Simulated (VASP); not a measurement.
# NaTiO2 (R-3m) in VASP: further runs

One crystal, NaTiO2, is run at these levels: PBEsol; tasks: equation of state.

Everything below comes from runs of VASP 6.6.1. Logs are shortened: lines on timing, memory, paths and dates and some standing lists are left out, and cuts for length are marked.

### 1 Starting point

It takes space group R-3m (No. 166, trigonal). Conventional cell: a = 2.954 Å, b = 2.954 Å, c = 16.448 Å, α = 90.00°, β = 90.00°, γ = 120.00°. Around Ti (site symmetry -3m) lie 6 O at 2.06 Å. Na (site symmetry -3m) has 6 O at 2.33 Å as nearest neighbours. Around O (site symmetry 3m) lie 3 Ti at 2.06 Å and 3 Na at 2.33 Å.

The cell comes from a database or a generator and needn't be the stable form of this composition.

### 2 Equation of state, PBEsol, 9.94 Å³/atom (a relaxed cell with its volume scaled by 0.96)

Contents of INCAR:

```
ALGO = Fast
EDIFF = 1E-6
ENCUT = 520
GGA = PS
ISIF = 2
ISMEAR = -1
KPAR = 2
LASPH = T
LCHARG = F
LREAL = F
LWAVE = F
NELM = 80
PREC = Accurate
SIGMA = 0.05
```

Contents of KPOINTS:

```
k-points
0
Gamma
  8 8 8
```

Contents of POSCAR:

```
NaTiO2                                  
1.0
    1.4569398337      0.8411646052      5.4084671176
   -1.4569398337      0.8411646052      5.4084671176
    0.0000000000     -1.6823292104      5.4084671176
  Ti              Na              O             
     1     1     2
Direct
     0.5000000000000000    0.5000000000000000    0.5000000000000000
     0.0000000000000000    0.0000000000000000    0.0000000000000000
     0.2366170998319755    0.2366170998319755    0.2366170998319755
     0.7633829001680246    0.7633829001680246    0.7633829001680246
```

Potentials or basis: VASP PAW PBE potentials, release 64 (Ti_sv, Na_pv, O).

Launch:

```console
> cat potpaw_PBE.64/Ti_sv/POTCAR potpaw_PBE.64/Na_pv/POTCAR potpaw_PBE.64/O/POTCAR > POTCAR
> mpirun -np 2 vasp_std > vasp.out
```

OUTCAR:

```text
EDIFF = 1E-6
   ENCUT = 520
   GGA = PS
   ISIF = 2
   ISMEAR = -1
   LASPH = T
   LREAL = F
   NELM = 80
   PREC = Accurate

 ion  position               nearest neighbor table
   1  0.500  0.500  0.500-   3 2.03   3 2.03   4 2.03   4 2.03   3 2.03   4 2.03
   2  0.000  0.000  0.000-   4 2.30   4 2.30   3 2.30   3 2.30   4 2.30   3 2.30
   3  0.237  0.237  0.237-   1 2.03   1 2.03   1 2.03   2 2.30   2 2.30   2 2.30
   4  0.763  0.763  0.763-   1 2.03   1 2.03   1 2.03   2 2.30   2 2.30   2 2.30

  LATTYP: Found a trigonal (rhomboedric) cell.
 ALAT       =     5.6640752232
 COS(alpha) =     0.8676709467

  Lattice vectors:

 A1 = (   1.4569398337,   0.8411646052,   5.4084671176)
 A2 = (  -1.4569398337,   0.8411646052,   5.4084671176)
 A3 = (   0.0000000000,  -1.6823292104,   5.4084671176)

Analysis of symmetry for initial positions (statically):
=====================================================================
 Subroutine PRICEL returns:
 Original cell was already a primitive cell.

 Routine SETGRP: Setting up the symmetry group for a
 trigonal (rhombohedral) supercell.

 Subroutine GETGRP returns: Found 12 space group operations
 (whereof 12 operations were pure point group operations)
 out of a pool of 12 trial point group operations.

The static configuration has the point symmetry D_3d.

Analysis of symmetry for dynamics (positions and initial velocities):
=====================================================================
 Subroutine PRICEL returns:
 Original cell was already a primitive cell.

 Routine SETGRP: Setting up the symmetry group for a
 trigonal (rhombohedral) supercell.

 Subroutine GETGRP returns: Found 12 space group operations
 (whereof 12 operations were pure point group operations)
 out of a pool of 12 trial point group operations.

The dynamic configuration has the point symmetry D_3d.

 Subroutine INISYM returns: Found 12 space group operations
 (whereof 12 operations are pure point group operations),
 and found     1 'primitive' translations

----------------------------------------------------------------------------------------

                                     Primitive cell

  volume of cell :      39.7693

  direct lattice vectors                    reciprocal lattice vectors
     1.456939834  0.841164605  5.408467118     0.343185071  0.198137993  0.061631757
    -1.456939834  0.841164605  5.408467118    -0.343185071  0.198137993  0.061631757
     0.000000000 -1.682329210  5.408467118     0.000000000 -0.396275986  0.061631757

  length of vectors
     5.664075223  5.664075223  5.664075223     0.401040061  0.401040061  0.401040061

  position of ions in fractional coordinates (direct lattice)
     0.500000000  0.500000000  0.500000000
     0.000000000  0.000000000  0.000000000
     0.236617100  0.236617100  0.236617100
     0.763382900  0.763382900  0.763382900

  ion indices of the primitive-cell ions
   primitive index   ion index
                 1           1
                 2           2
                 3           3
                 4           4

----------------------------------------------------------------------------------------

 KPOINTS: k-points

Automatic generation of k-mesh.
 Grid dimensions read from file:
 generate k-points for:    8    8    8

 Generating k-lattice:

  Cartesian coordinates                     Fractional coordinates (reciprocal lattice)
     0.042898134  0.024767249  0.007703970     0.125000000 -0.000000000  0.000000000
    -0.042898134  0.024767249  0.007703970    -0.000000000  0.125000000  0.000000000
     0.000000000 -0.049534498  0.007703970     0.000000000  0.000000000  0.125000000

  Length of vectors
     0.050130008  0.050130008  0.050130008

  Shift w.r.t. Gamma in fractional coordinates (k-lattice)
     0.000000000  0.000000000  0.000000000

 Subroutine IBZKPT returns following result:
 ===========================================

 Found     65 irreducible k-points:

 Following reciprocal coordinates:
            Coordinates               Weight
  0.000000  0.000000  0.000000      1.000000
  0.125000  0.000000 -0.000000      6.000000
  0.250000  0.000000 -0.000000      6.000000
  0.375000  0.000000 -0.000000      6.000000
  0.500000  0.000000 -0.000000      3.000000
  0.125000  0.125000 -0.000000      6.000000
[... 16 lines left out ...]
  0.250000  0.125000  0.125000      6.000000
  0.375000  0.125000  0.125000      6.000000
 [... further k-points ...]
   k-points           NKPTS =     65   k-points in BZ     NKDIM =     65   number of bands    NBANDS=     19
   number of dos      NEDOS =    301   number of ions     NIONS =      4
   total plane-waves  NPLWV =  74088
   dimension x,y,z NGX =    42 NGY =   42 NGZ =   42
   dimension x,y,z NGXF=    84 NGYF=   84 NGZF=   84
   ions per type =               1   1   2
   NGX,Y,Z   is equivalent  to a cutoff of  12.33, 12.33, 12.33 a.u.
   NGXF,Y,Z  is equivalent  to a cutoff of  24.65, 24.65, 24.65 a.u.
 SYSTEM =  unknown system
   PREC   = accura    normal or accurate (medium, high low for compatibility)
   ISTART =      0    job   : 0-new  1-cont  2-samecut
   ICHARG =      2    charge: 1-file 2-atom 10-const
   ISPIN  =      1    spin polarized calculation?
   LNONCOLLINEAR =      F non collinear calculations
   LSORBIT =      F    spin-orbit coupling
   LASPH  =      T    aspherical Exc in radial PAW
   ENCUT  =  520.0 eV  38.22 Ry    6.18 a.u.  10.53 10.53 10.53*2*pi/ulx,y,z
   NELM   =     80;   NELMIN=  2; NELMDL= -5     # of ELM steps
   EDIFF  = 0.1E-05   stopping-criterion for ELM
   LREAL  =      F    real-space projection
   EDIFFG = 0.1E-04   stopping-criterion for IOM
   NSW    =      0    number of steps for IOM
   IBRION =     -1    ionic relax: 0-MD 1-quasi-New 2-CG
   NFREE  =      0    steps in history (QN), initial steepest desc. (CG)
   ISIF   =      2    stress and relaxation
   ISYM   =      2    0-nonsym 1-usesym 2-fastsym
   POTIM  = 0.5000    time-step for ionic-motion
   TEBEG  =    0.0;   TEEND  =   0.0 temperature during run
   PSTRESS=    0.0 pullay stress
   NELECT =      31.0000    total number of electrons
   NUPDOWN=      -1.0000    fix difference up-down
   EMIN   =  10.00;   EMAX   =-10.00  energy-range for DOS
   EFERMI =   0.00;   METHOD = LEGACY
   ISMEAR =    -1;   SIGMA  =   0.05  broadening in eV -4-tet -1-fermi 0-gaus
   EFERMI_NEDOS =   21; number of points for ismear=-14 and -15
   IALGO  =     68    algorithm
   IMIX   =      4    mixing-type and parameters
     AMIX     =   0.40;   BMIX     =  1.00
     AMIX_MAG =   1.60;   BMIX_MAG =  1.00
  volume/ion in A,a.u.               =       9.94        67.09
  Fermi-wavevector in a.u.,A,eV,Ry     =   1.506651  2.847158 30.885194  2.269998
  Thomas-Fermi vector in A             =   2.617341
   LORBIT       =      0    0 simple, 1 ext, 2 COOP (PROOUT), +10 PAW based schemes
   GGA     = PS    functional components
   LHFCALC =     F    Hartree Fock is set to
   AEXX    =    0.0000 exact exchange contribution
   IVDW    =     0    specifies the selected vdW correction
   LEPSILON=     F    determine dielectric tensor
   LRPA    =     F    only Hartree local field effects (RPA)
 non-spin polarized calculation
 RMM-DIIS sequential band-by-band and
  energy-cutoff  :      520.00
  volume of cell :       39.77
 maximum number of plane-waves:      1097
   NGX = 21   NGY = 21   NGZ = 21

 number of electron      31.0000004 magnetization

 Free energy of the ion-electron system (eV)
  ---------------------------------------------------
  ext. energy  EPLUGINS =         0.00000000
  ---------------------------------------------------
  free energy    TOTEN  =       -30.22125882 eV

  energy without entropy =      -30.20766330  energy(sigma->0) =      -30.21446106

 E-fermi :   7.9205     XC(G=0): -11.7398

 val. band max:        7.8952840956   @ k =   0.5000   0.3750   0.1250
 cond. band min:       7.9733190560   @ k =   0.3750   0.2500  -0.0000
 fundamental gap:      0.0780349604
 Fermi energy:         7.9204615340

 k-point     1 :       0.0000    0.0000    0.0000
  band No.  band energies     occupation
      1     -50.0391      2.00000
      2     -26.4600      2.00000
      3     -26.1738      2.00000
      4     -26.1738      2.00000
      5     -16.5100      2.00000
      6     -16.3052      2.00000
[... 11 lines left out ...]
     18       8.6664      0.00000
     19      10.3712      0.00000

 k-point     2 :       0.1250    0.0000   -0.0000
  band No.  band energies     occupation
      1     -50.0250      2.00000
      2     -26.4328      2.00000
      3     -26.2811      2.00000
      4     -26.1944      2.00000
      5     -16.4904      2.00000
      6     -16.3634      2.00000
[... 11 lines left out ...]
     18       8.7933      0.00000
     19      10.8055      0.00000

 k-point     3 :       0.2500    0.0000   -0.0000
  band No.  band energies     occupation
      1     -49.9908      2.00000
      2     -26.5353      2.00000
      3     -26.3636      2.00000
      4     -26.2439      2.00000
      5     -16.4985      2.00000
      6     -16.4382      2.00000
[... 11 lines left out ...]
     18       9.2278      0.00000
     19      10.6304      0.00000

 k-point     4 :       0.3750    0.0000   -0.0000
  band No.  band energies     occupation
      1     -49.9563      2.00000
      2     -26.7772      2.00000
      3     -26.2958      2.00000
      4     -26.2929      2.00000
      5     -16.6239      2.00000
      6     -16.3861      2.00000
[... 407 lines left out ...]
     18       8.7245      0.00000
     19      10.5176      0.00000

 k-point    23 :       0.2500    0.1250    0.1250
  band No.  band energies     occupation
      1     -50.0250      2.00000
      2     -26.4325      2.00000
      3     -26.2812      2.00000
      4     -26.1944      2.00000
      5     -16.4975      2.00000
      6     -16.3629      2.00000
[... 11 lines left out ...]
     18       8.8722      0.00000
     19      10.5677      0.00000

 k-point    24 :       0.3750    0.1250    0.1250
  band No.  band energies     occupation
      1     -49.9908      2.00000
      2     -26.5354      2.00000
      3     -26.3635      2.00000
      4     -26.2439      2.00000
      5     -16.4969      2.00000
      6     -16.4421      2.00000
[... 11 lines left out ...]
     18       9.2867      0.00000
     19      10.3752      0.00000

 [... further k-points ...]

------------------------ aborting loop because EDIFF is reached ----------------------------------------

  FORCE on cell =-STRESS in cart. coord.  units (eV):
  Direction    XX          YY          ZZ          XY          YZ          ZX
  --------------------------------------------------------------------------------------
  -------------------------------------------------------------------------------------
  Total        1.9623684      1.9623684      1.9373200      0.0000000      0.0000000      0.0000000
  in kB       79.0575007     79.0575007     78.0483813      0.0000000      0.0000000      0.0000000
  external PRESSURE =      78.7211276 kB  Pullay stress =       0.0000000 kB

 VOLUME and BASIS-vectors are now :
 -----------------------------------------------------------------------------
  energy-cutoff  :      520.00
  volume of cell :       39.77
      direct lattice vectors                 reciprocal lattice vectors
     1.456939834  0.841164605  5.408467118     0.343185071  0.198137993  0.061631757
    -1.456939834  0.841164605  5.408467118    -0.343185071  0.198137993  0.061631757
     0.000000000 -1.682329210  5.408467118     0.000000000 -0.396275986  0.061631757

 POSITION                                       TOTAL-FORCE (eV/Angst)
 -----------------------------------------------------------------------------------
      0.00000      0.00000      8.11270         0.000000      0.000000     -0.000000
      0.00000      0.00000      0.00000        -0.000000      0.000000     -0.000000
      0.00000      0.00000      3.83921        -0.000000     -0.000000      0.413411
      0.00000      0.00000     12.38619        -0.000000      0.000000     -0.413411
 -----------------------------------------------------------------------------------
    total drift:                                0.000000      0.000000      0.000000

  FREE ENERGIE OF THE ION-ELECTRON SYSTEM (eV)
  ---------------------------------------------------
  free  energy   TOTEN  =       -30.2212588235 eV

  energy  without entropy=      -30.2076632997  energy(sigma->0) =      -30.21446106
```

It took 4.7 min on 2 MPI ranks of Intel Xeon Platinum 8488C (Sapphire Rapids), shared host; peak memory 0.29 GiB.

Results:

```yaml
Free_energy: -30.2213 eV
Pressure: 7.9 GPa
Largest_force: 0.413 eV/Å
Band_gap_on_the_k_mesh: none (metal or under the smearing width)
```

Caveat: the PAW data sets were made with another functional, which shifts forces and pressure a little; an odd number of electrons without spin polarisation forces a metal; a magnetic or distorted state may lie lower; semilocal functionals often make such compounds metallic where correlation or magnetic order opens a gap, which also shifts bond lengths.

### 3 Equation of state, PBEsol, 10.15 Å³/atom (a relaxed cell with its volume scaled by 0.98)

INCAR is that of step 2.

KPOINTS is that of step 2.

Edit POSCAR of step 2 so:

```diff
@@ -2,5 +2,5 @@
 1.0
-    1.4569398337      0.8411646052      5.4084671176
-   -1.4569398337      0.8411646052      5.4084671176
-    0.0000000000     -1.6823292104      5.4084671176
+    1.4669880122      0.8469659237      5.4457680696
+   -1.4669880122      0.8469659237      5.4457680696
+    0.0000000000     -1.6939318474      5.4457680696
   Ti              Na              O
```

Potentials or basis: VASP PAW PBE potentials, release 64 (Ti_sv, Na_pv, O).

Launch:

```console
> cat potpaw_PBE.64/Ti_sv/POTCAR potpaw_PBE.64/Na_pv/POTCAR potpaw_PBE.64/O/POTCAR > POTCAR
> mpirun -np 2 vasp_std > vasp.out
```

Run time: 4.3 min. Hardware: 2 MPI ranks of Intel Xeon Platinum 8488C (Sapphire Rapids), shared host; peak memory 0.28 GiB.

Results (log left out):

* Free energy: -30.2524 eV
* Pressure: 3.8 GPa
* Largest force: 0.198 eV/Å
* Band gap on the k mesh: none (metal or under the smearing width)

Caveat: the PAW data sets were made with another functional, which shifts forces and pressure a little; an odd number of electrons without spin polarisation forces a metal; a magnetic or distorted state may lie lower; semilocal functionals often make such compounds metallic where correlation or magnetic order opens a gap, which also shifts bond lengths.

### 4 Equation of state, PBEsol, 10.36 Å³/atom

INCAR is that of step 3.

KPOINTS is that of step 3.

Edit POSCAR of step 3 so:

```diff
@@ -2,5 +2,5 @@
 1.0
-    1.4669880122      0.8469659237      5.4457680696
-   -1.4669880122      0.8469659237      5.4457680696
-    0.0000000000     -1.6939318474      5.4457680696
+    1.4769003940      0.8526888401      5.4825649160
+   -1.4769003940      0.8526888401      5.4825649160
+    0.0000000000     -1.7053776801      5.4825649160
   Ti              Na              O
```

Launch:

```console
> cat potpaw_PBE.64/Ti_sv/POTCAR potpaw_PBE.64/Na_pv/POTCAR potpaw_PBE.64/O/POTCAR > POTCAR
> mpirun -np 2 vasp_std > vasp.out
```

It took 6.5 min on 2 MPI ranks of Intel Xeon Platinum 8488C (Sapphire Rapids), shared host; peak memory 0.35 GiB.

It converged, with:

```
Free energy            : -30.2637 eV
Pressure               : 0.2 GPa
Largest force          : 0.004 eV/Å
Band gap on the k mesh : none (metal or under the smearing width)
```

Caveat: the PAW data sets were made with another functional, which shifts forces and pressure a little; an odd number of electrons without spin polarisation forces a metal; a magnetic or distorted state may lie lower; semilocal functionals often make such compounds metallic where correlation or magnetic order opens a gap, which also shifts bond lengths.

### 5 Equation of state, PBEsol, 10.56 Å³/atom (a relaxed cell with its volume scaled by 1.02)

INCAR is that of step 4.

KPOINTS is that of step 4.

Edit POSCAR of step 4 so:

```diff
@@ -2,5 +2,5 @@
 1.0
-    1.4769003940      0.8526888401      5.4825649160
-   -1.4769003940      0.8526888401      5.4825649160
-    0.0000000000     -1.7053776801      5.4825649160
+    1.4866814764      0.8583359506      5.5188743511
+   -1.4866814764      0.8583359506      5.5188743511
+    0.0000000000     -1.7166719012      5.5188743511
   Ti              Na              O
```

Launch:

```console
> cat potpaw_PBE.64/Ti_sv/POTCAR potpaw_PBE.64/Na_pv/POTCAR potpaw_PBE.64/O/POTCAR > POTCAR
> mpirun -np 2 vasp_std > vasp.out
```

It took 6.1 min on 2 MPI ranks of Intel Xeon Platinum 8488C (Sapphire Rapids), shared host; peak memory 0.36 GiB.

Results (log left out):

```yaml
Free_energy: -30.2572 eV
Pressure: -3.1 GPa
Largest_force: 0.190 eV/Å
Band_gap_on_the_k_mesh: none (metal or under the smearing width)
```

Caveat: the PAW data sets were made with another functional, which shifts forces and pressure a little; an odd number of electrons without spin polarisation forces a metal; a magnetic or distorted state may lie lower; semilocal functionals often make such compounds metallic where correlation or magnetic order opens a gap, which also shifts bond lengths.

### 6 Equation of state, PBEsol, 10.77 Å³/atom (a relaxed cell with its volume scaled by 1.04)

INCAR is that of step 5.

KPOINTS is that of step 5.

Edit POSCAR of step 5 so:

```diff
@@ -2,5 +2,5 @@
 1.0
-    1.4866814764      0.8583359506      5.5188743511
-   -1.4866814764      0.8583359506      5.5188743511
-    0.0000000000     -1.7166719012      5.5188743511
+    1.4963355227      0.8639097168      5.5547122017
+   -1.4963355227      0.8639097168      5.5547122017
+    0.0000000000     -1.7278194337      5.5547122017
   Ti              Na              O
```

Potentials or basis: VASP PAW PBE potentials, release 64 (Ti_sv, Na_pv, O).

Launch:

```console
> cat potpaw_PBE.64/Ti_sv/POTCAR potpaw_PBE.64/Na_pv/POTCAR potpaw_PBE.64/O/POTCAR > POTCAR
> mpirun -np 2 vasp_std > vasp.out
```

It took 5.7 min on 2 MPI ranks of Intel Xeon Platinum 8488C (Sapphire Rapids), shared host; peak memory 0.36 GiB.

Results (log left out):

```
Free energy            : -30.2346 eV
Pressure               : -6.0 GPa
Largest force          : 0.362 eV/Å
Band gap on the k mesh : none (metal or under the smearing width)
```

Caveat: the PAW data sets were made with another functional, which shifts forces and pressure a little; an odd number of electrons without spin polarisation forces a metal; a magnetic or distorted state may lie lower; semilocal functionals often make such compounds metallic where correlation or magnetic order opens a gap, which also shifts bond lengths.

### 7 Equation of state, PBEsol

Potentials or basis: VASP PAW PBE potentials, release 64 (Ti_sv, Na_pv, O).

No new run: the results of the series are fitted here.

What came out:

```
Equilibrium volume                        : 10.38 Å³/atom
Bulk modulus at fixed shape and positions : 170 GPa
Pressure derivative of the bulk modulus   : 4.4 (rough: it moves with the points fitted)
```

Energy against volume, from the lowest point:
| volume (Å³/atom) | energy (meV/atom) |
| --- | --- |
| 9.942 | 10.61 |
| 10.149 | 2.82 |
| 10.357 | 0.00 |
| 10.564 | 1.63 |
| 10.771 | 7.27 |

Caveat: the cell was scaled at fixed shape and fractional positions, which overstates the stiffness of a crystal with free parameters, most of all of layers and chains; the PAW data sets were made with another functional, which shifts forces and pressure a little.
